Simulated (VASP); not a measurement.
# LiMg (P4/mmm) in VASP: single point with r2SCAN

Aim: the single point of LiMg with r2SCAN.

Program: VASP 6.6.1. These are calculated values, not measurements. Logs are shortened: lines on timing, memory, paths and dates and some standing lists are left out, and cuts for length are marked.

### 1 The cell of the first run

The structure is tetragonal, space group P4/mmm (No. 123). The conventional cell has a = 3.424 Å, b = 3.424 Å, c = 3.457 Å, α = 90.00°, β = 90.00°, γ = 90.00°. Li (site symmetry 4/mmm) has 8 Mg at 2.98 Å and 6 Li at 3.42 to 3.46 Å within 3.9 Å. Within 3.9 Å of Mg (site symmetry 4/mmm) lie 8 Li at 2.98 Å and 6 Mg at 3.42 to 3.46 Å.

### 2 Single point, r2SCAN

Contents of POSCAR:

```
LiMg
1.0
    3.4244672581      0.0000000000      0.0000000000
    0.0000000000      3.4244672581      0.0000000000
    0.0000000000      0.0000000000      3.4572306610
Li Mg
1 1
Direct
    0.0000000000      0.0000000000      0.0000000000
    0.5000000000      0.5000000000      0.5000000000
```

Contents of INCAR.step1:

```
  PREC = Accurate
  ENCUT = 520
  ISMEAR = 0
  SIGMA = 0.15
  LREAL = F
  LASPH = T
  NELM = 60
  NBANDS = 10
  GGA = PE
  ALGO = Normal
  EDIFF = 1E-4
  LWAVE = T
  LCHARG = F
```

Contents of INCAR.step2:

```
  PREC = Accurate
  ENCUT = 520
  EDIFF = 1E-6
  ISMEAR = 0
  SIGMA = 0.15
  LREAL = F
  LASPH = T
  NELM = 60
  ALGO = Normal
  ISIF = 2
  LWAVE = F
  LCHARG = F
  METAGGA = R2SCAN
  LMIXTAU = T
  NBANDS = 10
  ISTART = 1
```

Contents of KPOINTS:

```
regular mesh
0
Gamma
  16 16 16
```

Potentials or basis: VASP PAW PBE potentials, release 64 (Li_sv, Mg).

Run with:

```sh
cat potpaw_PBE.64/Li_sv/POTCAR potpaw_PBE.64/Mg/POTCAR > POTCAR
cp INCAR.step1 INCAR
mpirun -np 1 vasp_std > vasp.out
cp INCAR.step2 INCAR
mpirun -np 1 vasp_std > vasp.out
```

OUTCAR:

```text
PREC = Accurate
   ENCUT = 520
   EDIFF = 1E-6
   ISMEAR = 0
   LREAL = F
   LASPH = T
   NELM = 60
   ISIF = 2
   METAGGA = R2SCAN
   ISTART = 1

 ion  position               nearest neighbor table
   1  0.000  0.000  0.000-   2 2.98   2 2.98   2 2.98   2 2.98   2 2.98   2 2.98   2 2.98   2 2.98

   2  0.500  0.500  0.500-   1 2.98   1 2.98   1 2.98   1 2.98   1 2.98   1 2.98   1 2.98   1 2.98

  LATTYP: Found a simple tetragonal cell.
 ALAT       =     3.4244672581
 C/A-ratio  =     1.0095674452

  Lattice vectors:

 A1 = (   3.4244672581,   0.0000000000,   0.0000000000)
 A2 = (   0.0000000000,   3.4244672581,   0.0000000000)
 A3 = (   0.0000000000,   0.0000000000,   3.4572306610)

Analysis of symmetry for initial positions (statically):
=====================================================================
 Subroutine PRICEL returns:
 Original cell was already a primitive cell.

 Routine SETGRP: Setting up the symmetry group for a
 simple tetragonal supercell.

 Subroutine GETGRP returns: Found 16 space group operations
 (whereof 16 operations were pure point group operations)
 out of a pool of 16 trial point group operations.

The static configuration has the point symmetry D_4h.

Analysis of symmetry for dynamics (positions and initial velocities):
=====================================================================
 Subroutine PRICEL returns:
 Original cell was already a primitive cell.

 Routine SETGRP: Setting up the symmetry group for a
 simple tetragonal supercell.

 Subroutine GETGRP returns: Found 16 space group operations
 (whereof 16 operations were pure point group operations)
 out of a pool of 16 trial point group operations.

The dynamic configuration has the point symmetry D_4h.

 Subroutine INISYM returns: Found 16 space group operations
 (whereof 16 operations are pure point group operations),
 and found     1 'primitive' translations

----------------------------------------------------------------------------------------

                                     Primitive cell

  volume of cell :      40.5429

  direct lattice vectors                    reciprocal lattice vectors
     3.424467258  0.000000000  0.000000000     0.292016225  0.000000000  0.000000000
     0.000000000  3.424467258  0.000000000     0.000000000  0.292016225  0.000000000
     0.000000000  0.000000000  3.457230661     0.000000000  0.000000000  0.289248852

  length of vectors
     3.424467258  3.424467258  3.457230661     0.292016225  0.292016225  0.289248852

  position of ions in fractional coordinates (direct lattice)
     0.000000000  0.000000000  0.000000000
     0.500000000  0.500000000  0.500000000

  ion indices of the primitive-cell ions
   primitive index   ion index
                 1           1
                 2           2

----------------------------------------------------------------------------------------

 KPOINTS: regular mesh

Automatic generation of k-mesh.
 Grid dimensions read from file:
 generate k-points for:   16   16   16

 Generating k-lattice:

  Cartesian coordinates                     Fractional coordinates (reciprocal lattice)
     0.018251014  0.000000000  0.000000000     0.062500000  0.000000000  0.000000000
     0.000000000  0.018251014  0.000000000     0.000000000  0.062500000  0.000000000
     0.000000000  0.000000000  0.018078053     0.000000000  0.000000000  0.062500000

  Length of vectors
     0.018251014  0.018251014  0.018078053

  Shift w.r.t. Gamma in fractional coordinates (k-lattice)
     0.000000000  0.000000000  0.000000000

 Subroutine IBZKPT returns following result:
 ===========================================

 Found    405 irreducible k-points:

 Following reciprocal coordinates:
            Coordinates               Weight
  0.000000  0.000000  0.000000      1.000000
  0.062500  0.000000  0.000000      4.000000
  0.125000  0.000000  0.000000      4.000000
  0.187500  0.000000  0.000000      4.000000
  0.250000  0.000000  0.000000      4.000000
  0.312500  0.000000  0.000000      4.000000
[... 16 lines left out ...]
  0.437500  0.125000  0.000000      8.000000
  0.500000  0.125000  0.000000      4.000000
 [... further k-points ...]
   k-points           NKPTS =    405   k-points in BZ     NKDIM =    405   number of bands    NBANDS=     10
   number of dos      NEDOS =    301   number of ions     NIONS =      2
   total plane-waves  NPLWV =  21952
   dimension x,y,z NGX =    28 NGY =   28 NGZ =   28
   dimension x,y,z NGXF=    56 NGYF=   56 NGZF=   56
   ions per type =               1   1
   NGX,Y,Z   is equivalent  to a cutoff of  13.59, 13.59, 13.46 a.u.
   NGXF,Y,Z  is equivalent  to a cutoff of  27.19, 27.19, 26.93 a.u.
 SYSTEM =  unknown system
   PREC   = accura    normal or accurate (medium, high low for compatibility)
   ISTART =      1    job   : 0-new  1-cont  2-samecut
   ICHARG =      0    charge: 1-file 2-atom 10-const
   ISPIN  =      1    spin polarized calculation?
   LNONCOLLINEAR =      F non collinear calculations
   LSORBIT =      F    spin-orbit coupling
   LASPH  =      T    aspherical Exc in radial PAW
   ENCUT  =  520.0 eV  38.22 Ry    6.18 a.u.   6.37  6.37  6.43*2*pi/ulx,y,z
   NELM   =     60;   NELMIN=  2; NELMDL=  0     # of ELM steps
   EDIFF  = 0.1E-05   stopping-criterion for ELM
   LREAL  =      F    real-space projection
   EDIFFG = 0.1E-04   stopping-criterion for IOM
   NSW    =      0    number of steps for IOM
   IBRION =     -1    ionic relax: 0-MD 1-quasi-New 2-CG
   NFREE  =      0    steps in history (QN), initial steepest desc. (CG)
   ISIF   =      2    stress and relaxation
   ISYM   =      2    0-nonsym 1-usesym 2-fastsym
   POTIM  = 0.5000    time-step for ionic-motion
   TEBEG  =    0.0;   TEEND  =   0.0 temperature during run
   PSTRESS=    0.0 pullay stress
   NELECT =       5.0000    total number of electrons
   NUPDOWN=      -1.0000    fix difference up-down
   EMIN   =  10.00;   EMAX   =-10.00  energy-range for DOS
   EFERMI =   0.00;   METHOD = LEGACY
   ISMEAR =     0;   SIGMA  =   0.15  broadening in eV -4-tet -1-fermi 0-gaus
   EFERMI_NEDOS =   21; number of points for ismear=-14 and -15
   IALGO  =     38    algorithm
   IMIX   =      4    mixing-type and parameters
     AMIX     =   0.40;   BMIX     =  1.00
     AMIX_MAG =   1.60;   BMIX_MAG =  1.00
  volume/ion in A,a.u.               =      20.27       136.80
  Fermi-wavevector in a.u.,A,eV,Ry     =   0.814879  1.539899  9.034657  0.664029
  Thomas-Fermi vector in A             =   1.924866
   LORBIT       =      0    0 simple, 1 ext, 2 COOP (PROOUT), +10 PAW based schemes
   METAGGA = R2SCAN    functional components
   LHFCALC =     F    Hartree Fock is set to
   AEXX    =    0.0000 exact exchange contribution
   IVDW    =     0    specifies the selected vdW correction
   LEPSILON=     F    determine dielectric tensor
   LRPA    =     F    only Hartree local field effects (RPA)
 non-spin polarized calculation
 Gauss-broadening in eV      SIGMA  =   0.15
  energy-cutoff  :      520.00
  volume of cell :       40.54
 maximum number of plane-waves:      1120
 NGX is ok and might be reduce to    28
   NGX = 13   NGY = 13   NGZ = 13

 number of electron       5.0000001 magnetization

 Free energy of the ion-electron system (eV)
  ---------------------------------------------------
  ext. energy  EPLUGINS =         0.00000000
  ---------------------------------------------------
  free energy    TOTEN  =        -6.65254592 eV

  energy without entropy =       -6.64470913  energy(sigma->0) =       -6.64862753

 E-fermi :   1.7514     XC(G=0):  -8.5428

 val. band max:        1.7451538864   @ k =   0.3125   0.0625   0.0000
 cond. band min:       1.7543297008   @ k =   0.3750   0.3125   0.1250
 fundamental gap:      0.0091758144
 Fermi energy:         1.7513530430

 k-point     1 :       0.0000    0.0000    0.0000
  band No.  band energies     occupation
      1     -45.8406      2.00000
      2      -4.1529      2.00000
      3       7.0969      0.00000
      4       7.3434      0.00000
      5       7.3434      0.00000
      6       7.8919      0.00000
      7       8.0113      0.00000
      8      14.4818      0.00000
      9      19.0908      0.00000
     10      19.1374      0.00000

 k-point     2 :       0.0625    0.0000    0.0000
  band No.  band energies     occupation
      1     -45.8406      2.00000
      2      -4.1056      2.00000
      3       6.3084      0.00000
      4       7.1452      0.00000
      5       7.3915      0.00000
      6       7.9718      0.00000
      7       9.0336      0.00000
      8      14.5488      0.00000
      9      17.9383      0.00000
     10      18.1361      0.00000

 k-point     3 :       0.1250    0.0000    0.0000
  band No.  band energies     occupation
      1     -45.8404      2.00000
      2      -3.9641      2.00000
      3       5.0592      0.00000
      4       7.2902      0.00000
      5       7.5361      0.00000
      6       8.1276      0.00000
      7      10.3015      0.00000
      8      14.7666      0.00000
      9      16.6642      0.00000
     10      16.8842      0.00000

 k-point     4 :       0.1875    0.0000    0.0000
  band No.  band energies     occupation
      1     -45.8401      2.00000
      2      -3.7295      2.00000
      3       3.8635      0.00000
      4       7.5313      0.00000
      5       7.7765      0.00000
      6       8.3849      0.00000
      7      11.4361      0.00000
      8      15.1500      0.00000
      9      15.4095      0.00000
     10      15.6398      0.00000

 k-point     5 :       0.2500    0.0000    0.0000
  band No.  band energies     occupation
      1     -45.8397      2.00000
      2      -3.4040      2.00000
      3       2.7422      0.00000
      4       7.8672      0.00000
      5       8.1115      0.00000
      6       8.7412      0.00000
      7      12.3116      0.00000
      8      14.2221      0.00000
      9      14.4585      0.00000
     10      15.5764      0.00000

 k-point     6 :       0.3125    0.0000    0.0000
  band No.  band energies     occupation
      1     -45.8393      2.00000
      2      -2.9924      2.00000
      3       1.7076      1.32022
      4       8.2952      0.00000
      5       8.5381      0.00000
      6       9.1898      0.00000
      7      12.8989      0.00000
      8      13.1231      0.00000
      9      13.3639      0.00000
     10      14.6632      0.00000
[... 183 lines left out ...]
 k-point    21 :       0.3125    0.1250    0.0000
  band No.  band energies     occupation
      1     -45.8390      2.00000
      2      -2.8001      2.00000
      3       1.8535      0.33530
      4       6.5029      0.00000
      5       8.4913      0.00000
      6      10.5959      0.00000
      7      11.3260      0.00000
      8      13.3136      0.00000
      9      14.0697      0.00000
     10      15.3129      0.00000

 k-point    22 :       0.3750    0.1250    0.0000
  band No.  band energies     occupation
      1     -45.8387      2.00000
      2      -2.3122      2.00000
      3       0.9312      2.00000
      4       7.0314      0.00000
      5       9.0050      0.00000
      6      10.0689      0.00000
      7      11.3299      0.00000
      8      12.3189      0.00000
      9      14.4441      0.00000
     10      14.7715      0.00000

 k-point    23 :       0.4375    0.1250    0.0000
  band No.  band energies     occupation
      1     -45.8385      2.00000
      2      -1.7921      2.00000
      3       0.1482      2.00000
      4       7.6595      0.00000
      5       9.1983      0.00000
      6       9.5699      0.00000
      7      11.4639      0.00000
      8      11.7513      0.00000
      9      13.9373      0.00000
     10      15.0652      0.00000

 k-point    24 :       0.5000    0.1250    0.0000
  band No.  band energies     occupation
      1     -45.8384      2.00000
      2      -1.4788      2.00000
      3      -0.2531      2.00000
      4       8.3377      0.00000
      5       8.4323      0.00000
      6       9.9397      0.00000
      7      10.9971      0.00000
      8      11.9822      0.00000
      9      13.6454      0.00000
     10      15.2788      0.00000

 [... further k-points ...]

------------------------ aborting loop because EDIFF is reached ----------------------------------------

  FORCE on cell =-STRESS in cart. coord.  units (eV):
  Direction    XX          YY          ZZ          XY          YZ          ZX
  --------------------------------------------------------------------------------------
  -------------------------------------------------------------------------------------
  Total       -0.0777414     -0.0777414     -0.1143143      0.0000000     -0.0000000      0.0000000
  in kB       -3.0721950     -3.0721950     -4.5174853      0.0000000     -0.0000000      0.0000000
  external PRESSURE =      -3.5539585 kB  Pullay stress =       0.0000000 kB

 VOLUME and BASIS-vectors are now :
 -----------------------------------------------------------------------------
  energy-cutoff  :      520.00
  volume of cell :       40.54
      direct lattice vectors                 reciprocal lattice vectors
     3.424467258  0.000000000  0.000000000     0.292016225  0.000000000  0.000000000
     0.000000000  3.424467258  0.000000000     0.000000000  0.292016225  0.000000000
     0.000000000  0.000000000  3.457230661     0.000000000  0.000000000  0.289248852

 POSITION                                       TOTAL-FORCE (eV/Angst)
 -----------------------------------------------------------------------------------
      0.00000      0.00000      0.00000         0.000000      0.000000      0.000000
      1.71223      1.71223      1.72862         0.000000      0.000000      0.000000
 -----------------------------------------------------------------------------------
    total drift:                               -0.000000     -0.000000     -0.000000

  FREE ENERGIE OF THE ION-ELECTRON SYSTEM (eV)
  ---------------------------------------------------
  free  energy   TOTEN  =        -6.6525459211 eV

  energy  without entropy=       -6.6447091301  energy(sigma->0) =       -6.64862753
```

It took 4.8 min on 1 thread of Intel Xeon 6975P-C (Granite Rapids), shared host; peak memory 0.29 GiB.

Results:

| Quantity | Value |
| --- | --- |
| Free energy | -6.6525 eV |
| Band gap on the k mesh | zero (an odd number of electrons rules out a gap without spin polarisation) |

Levels at points of the mesh, in eV from the Fermi level:
| k point | band 1 | band 2 | band 3 | band 4 | band 5 | band 6 | band 7 |
| --- | --- | --- | --- | --- | --- | --- | --- |
| (0.00, 0.00, 0.00) | -47.59 | -5.90 | 5.35 | 5.59 | 5.59 | 6.14 | 6.26 |
| (0.50, 0.00, 0.00) | -47.59 | -3.44 | -2.15 | 7.98 | 8.21 | 8.78 | 9.06 |
| (0.50, 0.50, 0.00) | -47.59 | -0.59 | -0.59 | 0.55 | 2.31 | 10.85 | 11.90 |
| (0.00, 0.00, 0.50) | -47.59 | -3.51 | -2.19 | 8.16 | 8.16 | 8.79 | 9.25 |
| (0.50, 0.00, 0.50) | -47.59 | -0.65 | -0.63 | 0.46 | 2.28 | 11.00 | 12.07 |
| (0.50, 0.50, 0.50) | -47.59 | 2.48 | 2.48 | 2.48 | 2.74 | 2.74 | 2.79 |

Caveat: the cutoff is under 1.25 times the usual one of these potentials, so pressure, stress and relaxed cells hold a basis-set (Pulay) error; the PAW data sets were made with another functional, which shifts forces and pressure a little.
